How hard must rhodium be squeezed to shrink it by a given amount, and can a calculation of a minute or so tell? Earlier compression experiments disagree, with bulk moduli from 241.3 to 301 GPa. "Thermal equation of state of rhodium characterized by XRD in a resistively heated diamond anvil cell" (2024, doi:10.1038/s41598-024-78006-0) adds a room-temperature curve measured in helium, with gold as pressure gauge. Its volume and K₀′ stand below beside an ultrasound modulus that it cites; its own diffraction fit gives 251(3) GPa. The ultrasound value is probably adiabatic, which would put it slightly above an isothermal one, and its temperature is not stated.

| quantity, as the paper describes it | measured | unit | conditions | method | source |
| --- | --- | --- | --- | --- | --- |
| cell volume: V0 of conventional cell from Vinet EoS fit | 55.046 ± 0.016 | Å³ | room temperature | synchrotron XRD in DAC, EoS fit; 99.9% Rh grain in He medium | this paper |
| bulk modulus derivative: K0' isothermal, Vinet EoS | 5.7 ± 0.2 | – | room temperature | synchrotron XRD in DAC, EoS fit; 99.9% Rh grain in He medium, 0-55 GPa | this paper |
| bulk modulus: K0 from ultrasound | 264 ± 1 | GPa | – | ultrasound; earlier literature experiment | earlier work, as cited there |

The target is a mean miss of 10 % or less over these three quantities, which is narrower than the spread of the measured moduli. A deliberately crude level can't end the climb, even if it meets the target. All levels were run in VASP with static nuclei, and K₀ and K₀′ come from a third-order Birch–Murnaghan fit to seven volumes.

| quantity | level | computed | measured | computed − measured | CPU time in min (processor) |
| --- | --- | --- | --- | --- | --- |
| Cell volume V₀ (Å³) | PBE, coarse k mesh, 300 eV | 55.89 | 55.046 ± 0.016 | +0.85 (+1.5 %) | – |
|  | LDA | 53.03 |  | −2.02 (−3.7 %) | – |
|  | PBE | 56.16 |  | +1.11 (+2.0 %) | – |
| Bulk modulus pressure derivative K₀′ | PBE, coarse k mesh, 300 eV | 5.51 | 5.7 ± 0.2 | −0.19 (−3.3 %) | 0.25 (Xeon 8488C) |
|  | LDA | 5.10 |  | −0.60 (−10.5 %) | 1.3 (Xeon 6975P) |
|  | PBE | 5.20 |  | −0.50 (−8.8 %) | 1.3 (Xeon 8488C) |
| Bulk modulus K₀ (ultrasound) (GPa) | PBE, coarse k mesh, 300 eV (equation of state) | 255.5 | 264 ± 1 | −8.5 (−3.2 %) | 0.25 (Xeon 8488C) |
|  | LDA (equation of state) | 315.7 |  | +51.7 (+19.6 %) | 1.3 (Xeon 6975P) |
|  | PBE (equation of state) | 257.0 |  | −7.0 (−2.6 %) | 1.3 (Xeon 8488C) |
|  | PBEsol (equation of state) | 295.1 |  | +31.1 (+11.8 %) | 1.2 (Xeon 6975P) |
|  | r2SCAN (equation of state) | 281.7 |  | +17.7 (+6.7 %) | 4.8 (Xeon 6975P) |

The first rung, PBE with an 8×8×8 mesh and a 300 eV cutoff, is a cheap check that phase and procedure are sound. Its mean miss is 2.7 %, but it is barred as crude, and rightly: its K₀′ of 5.51 drops to 5.20 with the finer PBE settings and the Rh_pv dataset. The next rung should remove that numerical doubt with a 16×16×16 mesh and 600 eV.

LDA uses those settings, which were not themselves tested against a denser mesh or another smearing, and it is expected to bind metals too tightly. The cell comes out 3.7 % too small and the modulus 19.6 % too high. The mean miss is 11 %, and it stays just above 10 % if K₀′ is judged against the paper's own Birch–Murnaghan value, 5.5(2). Gradient corrections should loosen the lattice.

PBE at the same mesh and cutoff does loosen it. The mean miss falls to 4.5 %, and the climb stops here. This is one of its seven points:

Input:

```
=== INCAR ===
PREC = Accurate ; ENCUT = 600
EDIFF = 1E-7 ; ISMEAR = 1
SIGMA = 0.1 ; LREAL = F
LASPH = T ; NELM = 80
ALGO = Normal ; ISIF = 2
LWAVE = F ; LCHARG = F
GGA = PE ; IBRION = 2
NSW = 40 ; EDIFFG = -0.01
=== KPOINTS ===
Automatic mesh
0
Gamma
  16 16 16
=== POSCAR ===
Rh
1.0
    0.0000000000      1.9147257169      1.9147257169
    1.9147257169      0.0000000000      1.9147257169
    1.9147257169      1.9147257169      0.0000000000
  Rh
     1
Direct
     0.0000000000000000    0.0000000000000000    0.0000000000000000
=== PAW datasets ===
Rh_pv (PBE set)
[the cell comes from an earlier relaxation]
```

Run as:

```
mpirun -np 1 vasp_std > vasp.out
```

Output ([...] marks what is left out):

```
--- OSZICAR ---
N       E                     dE             d eps       ncg     rms          rms(c)
[...]
DAV:  10    -0.725786103487E+01   -0.18517E-05   -0.35214E-06  3466   0.286E-02    0.194E-03
DAV:  11    -0.725786107095E+01   -0.36080E-07   -0.25272E-07  3583   0.745E-03
   1 F= -.72578611E+01 E0= -.72577716E+01  d E =-.725786E+01
--- OUTCAR ---
 Subroutine INISYM returns: Found 48 space group operations
 Found    145 irreducible k-points:
   k-points           NKPTS =    145   k-points in BZ     NKDIM =    145   number of bands    NBANDS=     11
[...]
  in kB        0.1498734      0.1498734      0.1498734      0.0000000      0.0000000     -0.0000000
  external PRESSURE =       0.1498734 kB  Pullay stress =       0.0000000 kB
[...]
 VOLUME and BASIS-vectors are now :
  energy-cutoff  :      600.00
  volume of cell :       14.04
      direct lattice vectors                 reciprocal lattice vectors
     0.000000000  1.914725717  1.914725717    -0.261134008  0.261134008  0.261134008
     1.914725717  0.000000000  1.914725717     0.261134008 -0.261134008  0.261134008
     1.914725717  1.914725717  0.000000000     0.261134008  0.261134008 -0.261134008
[...]
 POSITION                                       TOTAL-FORCE (eV/Angst)
      0.00000      0.00000      0.00000         0.000000      0.000000     -0.000000
[...]
  FREE ENERGIE OF THE ION-ELECTRON SYSTEM (eV)
  free  energy   TOTEN  =        -7.2578610710 eV
  energy  without entropy=       -7.2575927687  energy(sigma->0) =       -7.25777164
[...]
 reached required accuracy - stopping structural energy minimisation
[...]
[table of the fit, gathered from the runs at each volume]
  V (A^3/cell)   E(sigma->0) (eV)   P (GPa)
      13.1971        -7.210125     18.76
      13.4779        -7.237170     11.73
      13.7586        -7.252605      5.51
      14.0394        -7.257772      0.01
      14.3202        -7.253866     -4.83
      14.6010        -7.241963     -9.11
      14.8818        -7.222976    -12.89
```

The run used 14 s of wall time (10 s of CPU time) on 1 MPI rank of Intel Xeon Platinum 8488C (Sapphire Rapids), shared host; peak memory 0.15 GiB.

`ISIF = 2` holds the volume fixed. The closing table gives the curve, with its minimum near 14.04 Å³, a quarter of the conventional cell.

The agreement is only partly earned. PBE's cell is already 2.0 % too large without heat. The paper's expansion coefficient, 3.36(7)×10⁻⁵ K⁻¹ at 300 K, allows at most about 1 % of thermal growth, and that would widen the miss. The same growth would soften every computed modulus by roughly K₀′ times the expansion, up to about 5 %, taking PBE further below the ultrasound value and r2SCAN closer to it. For LDA, whose cell is too small and too stiff, the same allowance could pull the mean miss under 10 %, so its rejection is a narrow one. The modulus profits from the swollen cell: in the row nearest the measured volume, 13.7586 Å³, the pressure is 5.51 GPa, and the slope between its neighbours corresponds to roughly 290 GPa, well above the ultrasound value. K₀′ decides little between the levels, since those at full settings differ by less than its error. All of them lie below the measured value by more than that error, though part of the gap comes from the form of the fit: the paper's own Birch–Murnaghan value, 5.5(2), is closer to them than its Vinet value. K₀′ is also tied to K₀ in such a fit, so 5.7 belongs with 251 GPa rather than with 264 GPa, and the earlier compression experiments that the paper lists give K₀′ from 3.1 to 5.36, on both sides of the computed values.

Three further functionals were run at the full settings.

| quantity | level | computed | measured | computed − measured | CPU time in min (processor) |
| --- | --- | --- | --- | --- | --- |
| Cell volume V₀ (Å³) | PBEsol | 53.99 | 55.046 ± 0.016 | −1.06 (−1.9 %) | – |
|  | r2SCAN | 55.09 |  | +0.04 (+0.1 %) | – |
|  | RPBE | 57.23 |  | +2.18 (+4.0 %) | – |
| Bulk modulus pressure derivative K₀′ | PBEsol | 5.08 | 5.7 ± 0.2 | −0.62 (−10.9 %) | 1.2 (Xeon 6975P) |
|  | r2SCAN | 5.16 |  | −0.54 (−9.4 %) | 4.8 (Xeon 6975P) |

RPBE lacks both K₀ and K₀′; the moduli of PBEsol and r2SCAN are in the earlier table. Both of these also meet the target, though PBEsol would slip just past 10 % if the paper's own Vinet modulus, 251(3) GPa, took the place of the ultrasound one. PBEsol lands close to the paper's own PBEsol calculation, which gave 53.8 Å³ and 299 GPa. The paper ascribes its small volume to the calculation being at 0 K, yet thermal growth covers at most about half of the 1.9 % deficit found here; the functional probably accounts for most of the rest. r2SCAN matches the volume to 0.1 %, a match that warming would loosen. An AM05 relaxation and a PBE+D3(BJ) equation of state did not finish in time.

From LDA through PBEsol and r2SCAN to PBE, the cell grows from 53.03 to 56.16 Å³ while the modulus falls from 315.7 to 257.0 GPa, a range about as wide as the experimental dispute. Rhodium's computed stiffness follows how closely its atoms sit, so PBE's good modulus belongs to a metal slightly less dense than the real one.
